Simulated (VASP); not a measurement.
# KSiPCO7 (P2_1) in VASP: electric field gradients with LDA

Aim: the electric field gradients of KSiPCO7 with LDA.

Everything below comes from runs of VASP 6.6.1. Logs are shortened: lines on timing, memory, paths and dates and some standing lists are left out, and cuts for length are marked.

## 1. The cell of the first run

It takes space group P2_1 (No. 4, monoclinic). Conventional cell: a = 5.097 Å, b = 6.009 Å, c = 10.111 Å, α = 90.00°, β = 91.23°, γ = 90.00°. Within 4.3 Å of K (site symmetry 1) lie 17 O at 2.52 to 4.28 Å and 3 C at 3.35 to 3.64 Å and 3 P at 3.54 to 4.24 Å and 2 Si at 3.75 to 3.92 Å. Si (site symmetry 1) has 6 O at 1.76 to 1.82 Å and 1 C at 2.26 Å within 2.3 Å. Within 2.0 Å of P (site symmetry 1) lie 4 O at 1.53 to 1.55 Å. Within 1.6 Å of C (site symmetry 1) lie 3 O at 1.23 to 1.35 Å. O (site symmetry 1) has 1 C at 1.23 Å within 1.6 Å. O (site symmetry 1) has 1 C at 1.34 Å and 1 Si at 1.81 Å within 1.9 Å. O (site symmetry 1) has 1 C at 1.35 Å and 1 Si at 1.80 Å within 1.9 Å. O (site symmetry 1) has 1 P at 1.54 Å and 1 Si at 1.78 Å within 2.1 Å.

## 2. Electric field gradients, LDA

File INCAR:

```
ALGO = Normal
EDIFF = 1E-8
ENCUT = 520
GGA = CA
ISIF = 2
ISMEAR = -1
LASPH = True
LCHARG = False
LEFG = True
LREAL = Auto
LWAVE = False
NBANDS = 81
NELM = 100
PREC = Accurate
SIGMA = 0.02
```

File KPOINTS:

```
k-points
0
Gamma
  5 4 3
```

File POSCAR:

```
KSiPCO7
1.0
    5.0973270000      0.0000000000      0.0000000000
    0.0000000000      6.0088430000      0.0000000000
   -0.2166920000      0.0000000000     10.1086530000
K Si P C O
2 2 2 2 14
Direct
    0.2487820000      0.6324270000      0.7902130000
    0.7512180000      0.1324270000      0.2097870000
    0.7670720000      0.2220790000      0.6455670000
    0.2329280000      0.7220790000      0.3544330000
    0.7353670000      0.7254450000      0.5522560000
    0.2646330000      0.2254450000      0.4477440000
    0.7125740000      0.2565450000      0.8658530000
    0.2874260000      0.7565450000      0.1341470000
    0.3194740000      0.7987700000      0.0165680000
    0.9415290000      0.2342530000      0.8037780000
    0.5223660000      0.2352640000      0.7716320000
    0.7676290000      0.9250440000      0.6473050000
    0.7696670000      0.5246080000      0.6454960000
    0.0574950000      0.2249810000      0.5549180000
    0.4533280000      0.7227340000      0.4926370000
    0.5466720000      0.2227340000      0.5073630000
    0.9425050000      0.7249810000      0.4450820000
    0.2303330000      0.0246080000      0.3545040000
    0.2323710000      0.4250440000      0.3526950000
    0.4776340000      0.7352640000      0.2283680000
    0.0584710000      0.7342530000      0.1962220000
    0.6805260000      0.2987700000      0.9834320000
```

Potentials or basis: VASP PAW LDA potentials, release 64 (K_sv, Si, P, C, O).

Started as:

```sh
> cat potpaw_LDA.64/K_sv/POTCAR potpaw_LDA.64/Si/POTCAR potpaw_LDA.64/P/POTCAR potpaw_LDA.64/C/POTCAR potpaw_LDA.64/O/POTCAR > POTCAR
> mpirun -np 1 vasp_std > vasp.out
```

OUTCAR:

```text
EDIFF = 1E-8
   ENCUT = 520
   GGA = CA
   ISIF = 2
   ISMEAR = -1
   LASPH = True
   LREAL = Auto
   NELM = 100
   PREC = Accurate

 ion  position               nearest neighbor table
   1  0.249  0.632  0.790-   9 2.52  11 2.77  10 2.86
   2  0.751  0.132  0.210-  22 2.52  20 2.77  21 2.86
   3  0.767  0.222  0.646-  14 1.76  16 1.77  12 1.78  11 1.80  10 1.81  13 1.82   7 2.26
   4  0.233  0.722  0.354-  17 1.76  15 1.77  19 1.78  20 1.80  21 1.81  18 1.82   8 2.26
   5  0.735  0.725  0.552-  17 1.53  13 1.54  12 1.54  15 1.55
   6  0.265  0.225  0.448-  14 1.53  18 1.54  19 1.54  16 1.55
   7  0.713  0.257  0.866-  22 1.23  10 1.34  11 1.35   3 2.26
   8  0.287  0.757  0.134-   9 1.23  21 1.34  20 1.35   4 2.26
   9  0.319  0.799  0.017-   8 1.23   1 2.52
  10  0.942  0.234  0.804-   7 1.34   3 1.81   1 2.86
  11  0.522  0.235  0.772-   7 1.35   3 1.80   1 2.77
  12  0.768  0.925  0.647-   5 1.54   3 1.78
  13  0.770  0.525  0.645-   5 1.54   3 1.82
  14  0.057  0.225  0.555-   6 1.53   3 1.76
  15  0.453  0.723  0.493-   5 1.55   4 1.77
  16  0.547  0.223  0.507-   6 1.55   3 1.77
  17  0.943  0.725  0.445-   5 1.53   4 1.76
  18  0.230  0.025  0.355-   6 1.54   4 1.82
  19  0.232  0.425  0.353-   6 1.54   4 1.78
  20  0.478  0.735  0.228-   8 1.35   4 1.80   2 2.77
  21  0.058  0.734  0.196-   8 1.34   4 1.81   2 2.86
  22  0.681  0.299  0.983-   7 1.23   2 2.52

  LATTYP: Found a simple monoclinic cell.
 ALAT       =     5.0973270000
 B/A-ratio  =     1.1788223514
 C/A-ratio  =     1.9835838017
 COS(beta)  =    -0.0214313649

  Lattice vectors:

 A1 = (   5.0973270000,   0.0000000000,   0.0000000000)
 A2 = (   0.0000000000,   6.0088430000,   0.0000000000)
 A3 = (  -0.2166920000,   0.0000000000,  10.1086530000)

Analysis of symmetry for initial positions (statically):
=====================================================================
 Subroutine PRICEL returns:
 Original cell was already a primitive cell.

 Routine SETGRP: Setting up the symmetry group for a
 simple monoclinic supercell.

 Subroutine GETGRP returns: Found  2 space group operations
 (whereof  1 operations were pure point group operations)
 out of a pool of  4 trial point group operations.

The static configuration has the point symmetry C_1 .
 The point group associated with its full space group is C_2 .

Analysis of symmetry for dynamics (positions and initial velocities):
=====================================================================
 Subroutine PRICEL returns:
 Original cell was already a primitive cell.

 Routine SETGRP: Setting up the symmetry group for a
 simple monoclinic supercell.

 Subroutine GETGRP returns: Found  2 space group operations
 (whereof  1 operations were pure point group operations)
 out of a pool of  4 trial point group operations.

The dynamic configuration has the point symmetry C_1 .
 The point group associated with its full space group is C_2 .

 Subroutine INISYM returns: Found  2 space group operations
 (whereof  1 operations are pure point group operations),
 and found     1 'primitive' translations

----------------------------------------------------------------------------------------

                                     Primitive cell

  volume of cell :     309.6183

  direct lattice vectors                    reciprocal lattice vectors
     5.097327000  0.000000000  0.000000000     0.196181253  0.000000000  0.004205398
     0.000000000  6.008843000  0.000000000     0.000000000  0.166421389  0.000000000
    -0.216692000  0.000000000 10.108653000     0.000000000  0.000000000  0.098925149

  length of vectors
     5.097327000  6.008843000 10.110975269     0.196226322  0.166421389  0.098925149

  position of ions in fractional coordinates (direct lattice)
     0.248782000  0.632427000  0.790213000
     0.751218000  0.132427000  0.209787000
     0.767072000  0.222079000  0.645567000
     0.232928000  0.722079000  0.354433000
     0.735367000  0.725445000  0.552256000
     0.264633000  0.225445000  0.447744000
[... 14 lines left out ...]
     0.058471000  0.734253000  0.196222000
     0.680526000  0.298770000  0.983432000

  ion indices of the primitive-cell ions
   primitive index   ion index
[... 75 lines left out ...]
   k-points           NKPTS =     24   k-points in BZ     NKDIM =     24   number of bands    NBANDS=     81
   number of dos      NEDOS =    301   number of ions     NIONS =     22
   total plane-waves  NPLWV = 153600
   dimension x,y,z NGX =    40 NGY =   48 NGZ =   80
   dimension x,y,z NGXF=    80 NGYF=   96 NGZF=  160
   ions per type =               2   2   2   2  14
   NGX,Y,Z   is equivalent  to a cutoff of  13.05, 13.28, 13.15 a.u.
   NGXF,Y,Z  is equivalent  to a cutoff of  26.09, 26.56, 26.31 a.u.
 SYSTEM =  unknown system
   PREC   = accura    normal or accurate (medium, high low for compatibility)
   ISTART =      0    job   : 0-new  1-cont  2-samecut
   ICHARG =      2    charge: 1-file 2-atom 10-const
   ISPIN  =      1    spin polarized calculation?
   LNONCOLLINEAR =      F non collinear calculations
   LSORBIT =      F    spin-orbit coupling
   LASPH  =      T    aspherical Exc in radial PAW
   ENCUT  =  520.0 eV  38.22 Ry    6.18 a.u.   9.48 11.17 18.80*2*pi/ulx,y,z
   NELM   =    100;   NELMIN=  2; NELMDL= -5     # of ELM steps
   EDIFF  = 0.1E-07   stopping-criterion for ELM
   LREAL  =      T    real-space projection
   EDIFFG = 0.1E-06   stopping-criterion for IOM
   NSW    =      0    number of steps for IOM
   IBRION =     -1    ionic relax: 0-MD 1-quasi-New 2-CG
   NFREE  =      0    steps in history (QN), initial steepest desc. (CG)
   ISIF   =      2    stress and relaxation
   ISYM   =      2    0-nonsym 1-usesym 2-fastsym
   POTIM  = 0.5000    time-step for ionic-motion
   TEBEG  =    0.0;   TEEND  =   0.0 temperature during run
   PSTRESS=    0.0 pullay stress
   NELECT =     128.0000    total number of electrons
   NUPDOWN=      -1.0000    fix difference up-down
   EMIN   =  10.00;   EMAX   =-10.00  energy-range for DOS
   EFERMI =   0.00;   METHOD = LEGACY
   ISMEAR =    -1;   SIGMA  =   0.02  broadening in eV -4-tet -1-fermi 0-gaus
   EFERMI_NEDOS =   21; number of points for ismear=-14 and -15
   IALGO  =     38    algorithm
   IMIX   =      4    mixing-type and parameters
     AMIX     =   0.40;   BMIX     =  1.00
     AMIX_MAG =   1.60;   BMIX_MAG =  1.00
  volume/ion in A,a.u.               =      14.07        94.97
  Fermi-wavevector in a.u.,A,eV,Ry     =   1.219558  2.304631 20.236254  1.487323
  Thomas-Fermi vector in A             =   2.354806
   LORBIT       =      0    0 simple, 1 ext, 2 COOP (PROOUT), +10 PAW based schemes
   GGA     = CA    functional components
   LHFCALC =     F    Hartree Fock is set to
   AEXX    =    0.0000 exact exchange contribution
   IVDW    =     0    specifies the selected vdW correction
   LEPSILON=     F    determine dielectric tensor
   LRPA    =     F    only Hartree local field effects (RPA)
 non-spin polarized calculation
  energy-cutoff  :      520.00
  volume of cell :      309.62
 maximum number of plane-waves:      8359
 NGX is ok and might be reduce to    40
   NGX = 19   NGY = 23   NGZ = 37

 number of electron     127.9999985 magnetization

 Free energy of the ion-electron system (eV)
  ---------------------------------------------------
  ext. energy  EPLUGINS =         0.00000000
  ---------------------------------------------------
  free energy    TOTEN  =      -173.62614500 eV

  energy without entropy =     -173.62614500  energy(sigma->0) =     -173.62614500

 E-fermi :   0.4678     XC(G=0):  -9.1507

 val. band max:       -0.0410030396   @ k =   0.0000   0.0000   0.3333
 cond. band min:       4.9644285136   @ k =   0.0000   0.0000   0.0000
 fundamental gap:      5.0054315531
 Fermi energy:         0.4678161161

 k-point     1 :       0.0000    0.0000    0.0000
  band No.  band energies     occupation
      1     -27.0712      2.00000
      2     -27.0703      2.00000
      3     -21.7834      2.00000
      4     -21.4804      2.00000
      5     -21.1936      2.00000
      6     -20.8046      2.00000
[... 1885 lines left out ...]
     75       8.4071      0.00000
     76       8.4071      0.00000
 [bands above 76 left out]

------------------------ aborting loop because EDIFF is reached ----------------------------------------

  FORCE on cell =-STRESS in cart. coord.  units (eV):
  Direction    XX          YY          ZZ          XY          YZ          ZX
  --------------------------------------------------------------------------------------
  -------------------------------------------------------------------------------------
  Total      -12.7057212    -10.3817061    -13.3279755      0.0000000      0.0000000     -0.0026502
  in kB      -65.7481084    -53.7220620    -68.9680789      0.0000000      0.0000000     -0.0137138
  external PRESSURE =     -62.8127498 kB  Pullay stress =       0.0000000 kB

 VOLUME and BASIS-vectors are now :
 -----------------------------------------------------------------------------
  energy-cutoff  :      520.00
  volume of cell :      309.62
      direct lattice vectors                 reciprocal lattice vectors
     5.097327000  0.000000000  0.000000000     0.196181253  0.000000000  0.004205398
     0.000000000  6.008843000  0.000000000     0.000000000  0.166421389  0.000000000
    -0.216692000  0.000000000 10.108653000     0.000000000  0.000000000  0.098925149

 POSITION                                       TOTAL-FORCE (eV/Angst)
 -----------------------------------------------------------------------------------
      1.09689      3.80015      7.98799        -0.044426     -0.120730      0.117442
      3.78374      0.79573      2.12066         0.044426     -0.120730     -0.117442
      3.77013      1.33444      6.52581         0.037469     -0.020275     -0.014109
      1.11051      4.33886      3.58284        -0.037469     -0.020275      0.014109
      3.62874      4.35909      5.58256         0.032377      0.020360      0.111778
      1.25190      1.35466      4.52609        -0.032377      0.020360     -0.111778
[... 14 lines left out ...]
      0.25553      4.41201      1.98354         0.690545      0.106137      0.273490
      3.25576      1.79526      9.94117         0.165784     -0.345318     -0.991389
 -----------------------------------------------------------------------------------
    total drift:                               -0.000000     -0.019939      0.000001

  FREE ENERGIE OF THE ION-ELECTRON SYSTEM (eV)
  ---------------------------------------------------
  free  energy   TOTEN  =      -173.6261450012 eV

  energy  without entropy=     -173.6261450012  energy(sigma->0) =     -173.62614500

 Electric field gradients (V/A^2)
---------------------------------------------------------------------
 ion       V_xx      V_yy      V_zz      V_xy      V_xz      V_yz
---------------------------------------------------------------------
   1      11.863    -7.103    -4.760    -0.238    -5.886   -16.237
   2      11.863    -7.103    -4.760     0.238    -5.886    16.237
   3      -2.662    13.869   -11.207     0.356     2.164    -2.809
   4      -2.662    13.869   -11.207    -0.356     2.164     2.809
   5       4.152   -12.629     8.477     0.377     0.397     0.382
   6       4.152   -12.629     8.477    -0.377     0.397    -0.382
[... 14 lines left out ...]
  21      25.334   -62.451    37.116    13.850   -79.604    -8.987
  22    -121.746    40.211    81.535    -3.996   -31.859    12.928
---------------------------------------------------------------------

 Electric field gradients after diagonalization (V/A^2)
 (convention: |V_zz| > |V_xx| > |V_yy|)
----------------------------------------------------------------------
 ion       V_xx      V_yy      V_zz     asymmetry (V_yy - V_xx)/ V_zz
----------------------------------------------------------------------
   1      15.600     7.125   -22.725       0.373
   2      15.600     7.125   -22.725       0.373
   3     -12.029    -2.151    14.181       0.697
   4     -12.029    -2.151    14.181       0.697
   5       8.521     4.122   -12.644       0.348
   6       8.521     4.122   -12.644       0.348
[... 14 lines left out ...]
  21     -64.904   -47.608   112.513       0.154
  22      90.010    36.637  -126.646       0.421
----------------------------------------------------------------------

           NMR quadrupolar parameters

 Cq : quadrupolar parameter    Cq=e*Q*V_zz/h
 eta: asymmetry parameters     (V_yy - V_xx)/ V_zz
 Q  : nuclear electric quadrupole moment in mb (millibarn)
----------------------------------------------------------------------
 ion       Cq(MHz)       eta       Q (mb)
----------------------------------------------------------------------
   1      -0.055       0.373       1.000
   2      -0.055       0.373       1.000
   3       0.034       0.697       1.000
   4       0.034       0.697       1.000
   5      -0.031       0.348       1.000
   6      -0.031       0.348       1.000
[... 14 lines left out ...]
  21       0.272       0.154       1.000
  22      -0.306       0.421       1.000
----------------------------------------------------------------------
```

Wall time 14 min (1 thread of Intel Xeon 6975P-C (Granite Rapids), shared host); peak memory 0.54 GiB.

What came out:

```
Free energy                             : -173.6261 eV
Pressure                                : -6.3 GPa
Largest force                           : 1.063 eV/Å
Band gap on the k mesh                  : 5.01 eV (least direct gap 5.05 eV)
Largest electric field gradient by atom : K -22.7; Si +14.2; P -12.6; C +29.6; O -126.6, +112.5, +114.9, +115.0, +111.4, +126.7, +122.2 (each value once) V/Å²
```

Forces in eV/Å, atoms in the order of the input:
```
K   -0.044 -0.121  0.117
K    0.044 -0.121 -0.117
Si   0.037 -0.020 -0.014
Si  -0.037 -0.020  0.014
P    0.032  0.020  0.112
P   -0.032  0.020 -0.112
C   -0.099  0.085  0.272
C    0.099  0.085 -0.272
O   -0.166 -0.345  0.991
O   -0.691  0.106 -0.273
O    0.571  0.084 -0.033
O    0.011 -0.027 -0.474
O    0.012  0.087 -0.365
O    0.188  0.075 -0.150
O    0.274  0.057 -0.108
O   -0.274  0.057  0.108
O   -0.188  0.075  0.150
O   -0.012  0.087  0.365
O   -0.011 -0.027  0.474
O   -0.571  0.084  0.033
O    0.691  0.106  0.273
O    0.166 -0.345 -0.991
```

Levels at points of the mesh, in eV from the valence-band top:
```csv
k point,band 61,band 62,band 63,band 64,band 65,band 66,band 67,band 68
"(0.00, 0.00, 0.00)",-0.55,-0.38,-0.08,-0.04,5.01,6.16,6.21,6.58
"(0.00, 0.50, 0.00)",-0.52,-0.52,-0.03,-0.03,5.98,5.98,6.46,6.46
```

Electric field gradients, principal values (V/Å²):
| atom | least | middle | greatest (by size) |
| --- | --- | --- | --- |
| 1 K | 7.125 | 15.600 | -22.725 |
| 2 K | 7.125 | 15.600 | -22.725 |
| 3 Si | -2.151 | -12.029 | 14.181 |
| 4 Si | -2.151 | -12.029 | 14.181 |
| 5 P | 4.122 | 8.521 | -12.644 |
| 6 P | 4.122 | 8.521 | -12.644 |
| 7 C | -2.718 | -26.900 | 29.617 |
| 8 C | -2.718 | -26.900 | 29.617 |
| 9 O | 36.637 | 90.010 | -126.646 |
| 10 O | -47.608 | -64.904 | 112.513 |
| 11 O | -48.171 | -66.724 | 114.895 |
| 12 O | -43.062 | -71.933 | 114.995 |
| 13 O | -43.376 | -68.037 | 111.413 |
| 14 O | -58.559 | -68.171 | 126.730 |
| 15 O | -44.476 | -77.705 | 122.180 |
| 16 O | -44.476 | -77.705 | 122.180 |
| 17 O | -58.559 | -68.171 | 126.730 |
| 18 O | -43.376 | -68.037 | 111.413 |
| 19 O | -43.062 | -71.933 | 114.995 |
| 20 O | -48.171 | -66.724 | 114.895 |
| 21 O | -47.608 | -64.904 | 112.513 |
| 22 O | 36.637 | 90.010 | -126.646 |

Caveat: the cell stands under tension; without QUAD_EFG the Cq values of the log hold for a quadrupole moment of 1 mb, not for the nuclei; forces of over 1 eV/Å act on the atoms, so gaps and moduli don't describe the material at rest.
